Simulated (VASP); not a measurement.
# NbAu2 (P6/mmm) in VASP: notebook, part 2 of 2

VASP 6.6.1.

## Step 4: Single point, r2SCAN (17.72 Å³/atom)

This run uses another cell than the first one, of 17.72 Å³/atom.

The input, POSCAR:

```
NbAu2
1.0
    4.7072725606      0.0000000000      0.0000000000
   -2.3536362803      4.0766176201      0.0000000000
    0.0000000000      0.0000000000      2.7707781679
Nb Au
1 2
Direct
    0.0000000000      0.0000000000      0.0000000000
    0.3333333333      0.6666666667      0.5000000000
    0.6666666667      0.3333333333      0.5000000000
```

The input, INCAR.step1:

```
PREC = Accurate ; ENCUT = 520
ISMEAR = 0 ; SIGMA = 0.1
LREAL = False ; LASPH = True
NELM = 100 ; NBANDS = 24
GGA = PE ; ALGO = Normal
EDIFF = 1E-4 ; LWAVE = True
LCHARG = False
```

The input, INCAR.step2:

```
PREC = Accurate ; ENCUT = 520
EDIFF = 1E-6 ; ISMEAR = 0
SIGMA = 0.1 ; LREAL = False
LASPH = True ; NELM = 100
ALGO = Normal ; ISIF = 2
LWAVE = False ; LCHARG = True
METAGGA = R2SCAN ; LMIXTAU = True
LELF = True ; LVHAR = True
NBANDS = 24 ; ISTART = 1
```

The input, KPOINTS:

```
Automatic mesh
0
Gamma
  12 12 16
```

Potentials or basis: VASP PAW PBE potentials, release 64 (Nb_sv, Au).

Run with:

```console
$ cat potpaw_PBE.64/Nb_sv/POTCAR potpaw_PBE.64/Au/POTCAR > POTCAR
$ cp INCAR.step1 INCAR
$ mpirun -np 1 vasp_std > vasp.out
$ cp INCAR.step2 INCAR
$ mpirun -np 1 vasp_std > vasp.out
```

OUTCAR:

```text
PREC = Accurate
   ENCUT = 520
   EDIFF = 1E-6
   ISMEAR = 0
   LREAL = False
   LASPH = True
   NELM = 100
   ISIF = 2
   METAGGA = R2SCAN
   ISTART = 1

 ion  position               nearest neighbor table
   1  0.000  0.000  0.000-   2 3.05   3 3.05   2 3.05   3 3.05   3 3.05   3 3.05   2 3.05   2 3.05
                             3 3.05   3 3.05   2 3.05   2 3.05
   2  0.333  0.667  0.500-   3 2.72   3 2.72   3 2.72   1 3.05   1 3.05   1 3.05   1 3.05   1 3.05
                             1 3.05
   3  0.667  0.333  0.500-   2 2.72   2 2.72   2 2.72   1 3.05   1 3.05   1 3.05   1 3.05   1 3.05
                             1 3.05

  LATTYP: Found a hexagonal cell.
 ALAT       =     4.7072725606
 C/A-ratio  =     0.5886164721

  Lattice vectors:

 A1 = (   4.7072725606,   0.0000000000,   0.0000000000)
 A2 = (  -2.3536362803,   4.0766176201,   0.0000000000)
 A3 = (   0.0000000000,   0.0000000000,   2.7707781679)

Analysis of symmetry for initial positions (statically):
=====================================================================
 Subroutine PRICEL returns:
 Original cell was already a primitive cell.

 Routine SETGRP: Setting up the symmetry group for a
 hexagonal supercell.

 Subroutine GETGRP returns: Found 24 space group operations
 (whereof 24 operations were pure point group operations)
 out of a pool of 24 trial point group operations.

The static configuration has the point symmetry D_6h.

Analysis of symmetry for dynamics (positions and initial velocities):
=====================================================================
 Subroutine PRICEL returns:
 Original cell was already a primitive cell.

 Routine SETGRP: Setting up the symmetry group for a
 hexagonal supercell.

 Subroutine GETGRP returns: Found 24 space group operations
 (whereof 24 operations were pure point group operations)
 out of a pool of 24 trial point group operations.

[... 118 lines left out ...]
   EFERMI_NEDOS =   21; number of points for ismear=-14 and -15
   IALGO  =     38    algorithm
   IMIX   =      4    mixing-type and parameters
     AMIX     =   0.40;   BMIX     =  1.00
     AMIX_MAG =   1.60;   BMIX_MAG =  1.00
  volume/ion in A,a.u.               =      17.72       119.60
  Fermi-wavevector in a.u.,A,eV,Ry     =   1.424100  2.691159 27.593442  2.028061
  Thomas-Fermi vector in A             =   2.544627
   LORBIT       =      0    0 simple, 1 ext, 2 COOP (PROOUT), +10 PAW based schemes
   METAGGA = R2SCAN    functional components
   LHFCALC =     F    Hartree Fock is set to
   AEXX    =    0.0000 exact exchange contribution
   IVDW    =     0    specifies the selected vdW correction
   LEPSILON=     F    determine dielectric tensor
   LRPA    =     F    only Hartree local field effects (RPA)
 non-spin polarized calculation
 Gauss-broadening in eV      SIGMA  =   0.10
  energy-cutoff  :      520.00
  volume of cell :       53.17
 maximum number of plane-waves:      1462
 NGX is ok and might be reduce to    36
   NGX = 17   NGY = 17   NGZ = 11

 number of electron      35.0000001 magnetization

 Free energy of the ion-electron system (eV)
  ---------------------------------------------------
  ext. energy  EPLUGINS =         0.00000000
  ---------------------------------------------------
  free energy    TOTEN  =      -126.50369124 eV

  energy without entropy =     -126.49683982  energy(sigma->0) =     -126.50026553

 E-fermi :  10.4287     XC(G=0): -13.5754

 val. band max:       10.4230668178   @ k =   0.0833  -0.0000   0.3750
 cond. band min:      10.4478562818   @ k =   0.1667   0.1667   0.2500
 fundamental gap:      0.0247894639
 Fermi energy:        10.4287151018

 k-point     1 :       0.0000    0.0000    0.0000
  band No.  band energies     occupation
      1     -47.1984      2.00000
      2     -22.6057      2.00000
      3     -22.6057      2.00000
      4     -21.6539      2.00000
      5       0.6205      2.00000
      6       3.0836      2.00000
[... 637 lines left out ...]
     23      15.5015      0.00000
     24      19.6786      0.00000

 [... further k-points ...]

------------------------ aborting loop because EDIFF is reached ----------------------------------------

  FORCE on cell =-STRESS in cart. coord.  units (eV):
  Direction    XX          YY          ZZ          XY          YZ          ZX
  --------------------------------------------------------------------------------------
  -------------------------------------------------------------------------------------
  Total       -1.7421131     -1.7421131     -1.7670786      0.0000000     -0.0000000      0.0000000
  in kB      -52.4947467    -52.4947467    -53.2470274      0.0000000     -0.0000000      0.0000000
  external PRESSURE =     -52.7455069 kB  Pullay stress =       0.0000000 kB

 VOLUME and BASIS-vectors are now :
 -----------------------------------------------------------------------------
  energy-cutoff  :      520.00
  volume of cell :       53.17
      direct lattice vectors                 reciprocal lattice vectors
     4.707272561  0.000000000  0.000000000     0.212437242  0.122650699  0.000000000
    -2.353636280  4.076617620  0.000000000     0.000000000  0.245301398  0.000000000
     0.000000000  0.000000000  2.770778168     0.000000000  0.000000000  0.360909441

 POSITION                                       TOTAL-FORCE (eV/Angst)
 -----------------------------------------------------------------------------------
      0.00000      0.00000      0.00000         0.000000      0.000000     -0.000000
     -0.00000      2.71775      1.38539        -0.000000     -0.000000      0.000000
      2.35364      1.35887      1.38539        -0.000000      0.000000     -0.000000
 -----------------------------------------------------------------------------------
    total drift:                                0.000000      0.000000     -0.000000

  FREE ENERGIE OF THE ION-ELECTRON SYSTEM (eV)
  ---------------------------------------------------
  free  energy   TOTEN  =      -126.5036912420 eV

  energy  without entropy=     -126.4968398169  energy(sigma->0) =     -126.50026553
```

It took 5.1 min on 1 thread of Intel Xeon 6975P-C (Granite Rapids), shared host; peak memory 0.34 GiB.

Results:

```
Free energy            : -126.5037 eV
Pressure               : -5.3 GPa
Band gap on the k mesh : zero (an odd number of electrons rules out a gap without spin polarisation)
```

Stress tensor (GPa, compression positive):
```
-5.25  0.00  0.00
 0.00 -5.25  0.00
 0.00  0.00 -5.32
```

Caveat: the cell stands under tension; the PAW data sets were made with another functional, which shifts forces and pressure a little; spin-orbit coupling is left out, which moves the levels of the heavy elements.

## Step 5: Relaxation of shape and atoms at fixed volume, r2SCAN (15.14 Å³/atom)

This run uses another cell than the first one, of 15.14 Å³/atom.

The input, POSCAR:

```
NbAu2
1.0
    4.4655424475      0.0000000000      0.0000000000
   -2.2327712237      3.8672732012      0.0000000000
    0.0000000000      0.0000000000      2.6304948247
Nb Au
1 2
Direct
    0.0000000000      0.0000000000      0.0000000000
    0.3333333333      0.6666666667      0.5000000000
    0.6666666667      0.3333333333      0.5000000000
```

The input, INCAR.step1:

```
ALGO = Normal
EDIFF = 1E-4
ENCUT = 600
GGA = PE
ISMEAR = 0
LASPH = T
LCHARG = F
LREAL = F
LWAVE = T
NELM = 100
PREC = Accurate
SIGMA = 0.1
```

The input, INCAR.step2:

```
ALGO = Normal
EDIFF = 1E-6
EDIFFG = -0.01
ENCUT = 600
IBRION = 2
ISIF = 4
ISMEAR = 0
ISTART = 1
LASPH = T
LCHARG = F
LMIXTAU = T
LREAL = F
LWAVE = F
METAGGA = R2SCAN
NELM = 100
NSW = 50
PREC = Accurate
SIGMA = 0.1
```

The input, KPOINTS:

```
k-points
0
Gamma
  12 12 16
```

Potentials or basis: VASP PAW PBE potentials, release 64 (Nb_sv, Au).

Run with:

```console
$ cat potpaw_PBE.64/Nb_sv/POTCAR potpaw_PBE.64/Au/POTCAR > POTCAR
$ cp INCAR.step1 INCAR
$ mpirun -np 1 vasp_std > vasp.out
$ cp INCAR.step2 INCAR
$ mpirun -np 1 vasp_std > vasp.out
```

OUTCAR:

```text
EDIFF = 1E-6
   EDIFFG = -0.01
   ENCUT = 600
   IBRION = 2
   ISIF = 4
   ISMEAR = 0
   ISTART = 1
   LASPH = T
   LREAL = F
   METAGGA = R2SCAN
   NELM = 100
   NSW = 50
   PREC = Accurate

 ion  position               nearest neighbor table
   1  0.000  0.000  0.000-   2 2.89   3 2.89   2 2.89   3 2.89   2 2.89   2 2.89   3 2.89   3 2.89
                             3 2.89   3 2.89   2 2.89   2 2.89
   2  0.333  0.667  0.500-   3 2.58   3 2.58   3 2.58   1 2.89   1 2.89   1 2.89   1 2.89   1 2.89
                             1 2.89
   3  0.667  0.333  0.500-   2 2.58   2 2.58   2 2.58   1 2.89   1 2.89   1 2.89   1 2.89   1 2.89
                             1 2.89

  LATTYP: Found a hexagonal cell.
 ALAT       =     4.4655424475
 C/A-ratio  =     0.5890650141

  Lattice vectors:

 A1 = (   4.4655424475,   0.0000000000,   0.0000000000)
 A2 = (  -2.2327712237,   3.8672732012,   0.0000000000)
 A3 = (   0.0000000000,   0.0000000000,   2.6304948247)

Analysis of symmetry for initial positions (statically):
=====================================================================
 Subroutine PRICEL returns:
 Original cell was already a primitive cell.

 Routine SETGRP: Setting up the symmetry group for a
[... 179 lines left out ...]
  -------------------------------------------------------------------------------------
  Total        9.8778285      9.8778285      9.9326122      0.0000000     -0.0000000      0.0000000
  in kB      348.3818619    348.3818619    350.3140315      0.0000000     -0.0000000      0.0000000
  external PRESSURE =     349.0259184 kB  Pullay stress =       0.0000000 kB
[... 61 lines left out ...]
--------------------------------------- Ionic step        3  -------------------------------------------

 number of electron      34.9999999 magnetization

 Free energy of the ion-electron system (eV)
  ---------------------------------------------------
  ext. energy  EPLUGINS =         0.00000000
  ---------------------------------------------------
  free energy    TOTEN  =      -125.92940618 eV

  energy without entropy =     -125.92405630  energy(sigma->0) =     -125.92673124

 E-fermi :  13.1870     XC(G=0): -14.6332

 val. band max:       13.1869570980   @ k =   0.2500   0.1667   0.4375
 cond. band min:      13.1907315569   @ k =   0.1667  -0.0000   0.2500
 fundamental gap:      0.0037744589
 Fermi energy:        13.1870463915

 k-point     1 :       0.0000    0.0000    0.0000
  band No.  band energies     occupation
      1     -44.3355      2.00000
      2     -19.7979      2.00000
      3     -19.7979      2.00000
      4     -18.5484      2.00000
      5       1.8495      2.00000
      6       4.3270      2.00000
[... 565 lines left out ...]
     20      15.3404      0.00000
     21      16.0239      0.00000

 [... further k-points ...]

------------------------ aborting loop because EDIFF is reached ----------------------------------------

  FORCE on cell =-STRESS in cart. coord.  units (eV):
  Direction    XX          YY          ZZ          XY          YZ          ZX
  --------------------------------------------------------------------------------------
  -------------------------------------------------------------------------------------
  Total        9.9021867      9.9021867      9.9007014      0.0000000      0.0000000      0.0000000
  in kB      349.2409553    349.2409553    349.1885697      0.0000000      0.0000000      0.0000000
  external PRESSURE =     349.2234934 kB  Pullay stress =       0.0000000 kB
[... 18 lines left out ...]
  FREE ENERGIE OF THE ION-ELECTRON SYSTEM (eV)
  ---------------------------------------------------
  free  energy   TOTEN  =      -125.9294061804 eV

  energy  without entropy=     -125.9240563022  energy(sigma->0) =     -125.92673124

 reached required accuracy - stopping structural energy minimisation
```

Run time: 32 min. Hardware: 1 thread of Oxide Virtual Turin-like, shared host; peak memory 0.31 GiB.

Results:

```yaml
Free_energy: -125.9294 eV
Energy_gained_by_relaxing: 0.0 meV/atom
Ionic_steps: 3
Pressure_after_relaxing: 34.9 GPa
Band_gap_on_the_k_mesh: zero (an odd number of electrons rules out a gap without spin polarisation)
```

Final structure:
```xyz
3
Lattice="4.4650 0.0000 0.0000 -2.2325 3.8668 0.0000 0.0000 0.0000 2.6312" Properties=species:S:1:pos:R:3 pbc="T T T"
Nb    0.0000    0.0000    0.0000
Au    0.0000    2.5778    1.3156
Au    2.2325    1.2889    1.3156
```

Caveat: the PAW data sets were made with another functional, which shifts forces and pressure a little; spin-orbit coupling is left out, which moves the levels of the heavy elements.

## Step 6: The runs side by side

```csv
task,cell,cutoff (eV),gap on the mesh (eV),pressure (GPa)
single point,"a = 4.614, b = 4.614, c = 2.716 Å, angles 90.0, 90.0, 120.0°, 3 atoms",520,none,6.5
single point,"a = 4.661, b = 4.661, c = 2.744 Å, angles 90.0, 90.0, 120.0°, 3 atoms",520,none,0.1
single point,"a = 4.707, b = 4.707, c = 2.771 Å, angles 90.0, 90.0, 120.0°, 3 atoms",520,none,-5.3
relaxation of shape and atoms at fixed volume,"relaxed from a = 4.466, b = 4.466, c = 2.630 Å, angles 90.0, 90.0, 120.0°, 3 atoms",600,none,34.9
```

Alike in all rows: level r2SCAN; potentials or basis VASP PAW PBE potentials, release 64 (Nb_sv, Au); no spin polarisation; k mesh 12 × 12 × 16; smearing gaussian 0.1 eV.

Caveats: the PAW data sets were made with another functional, which shifts forces and pressure a little; spin-orbit coupling is left out, which moves the levels of the heavy elements; the cell stands under pressure (at least some runs); the cell stands under tension (at least some runs).

Total energies depend on the potentials used, so only differences within one code and one set of settings carry meaning.

The gap in the log of VASP goes by the Fermi energy; the results here count the filled bands.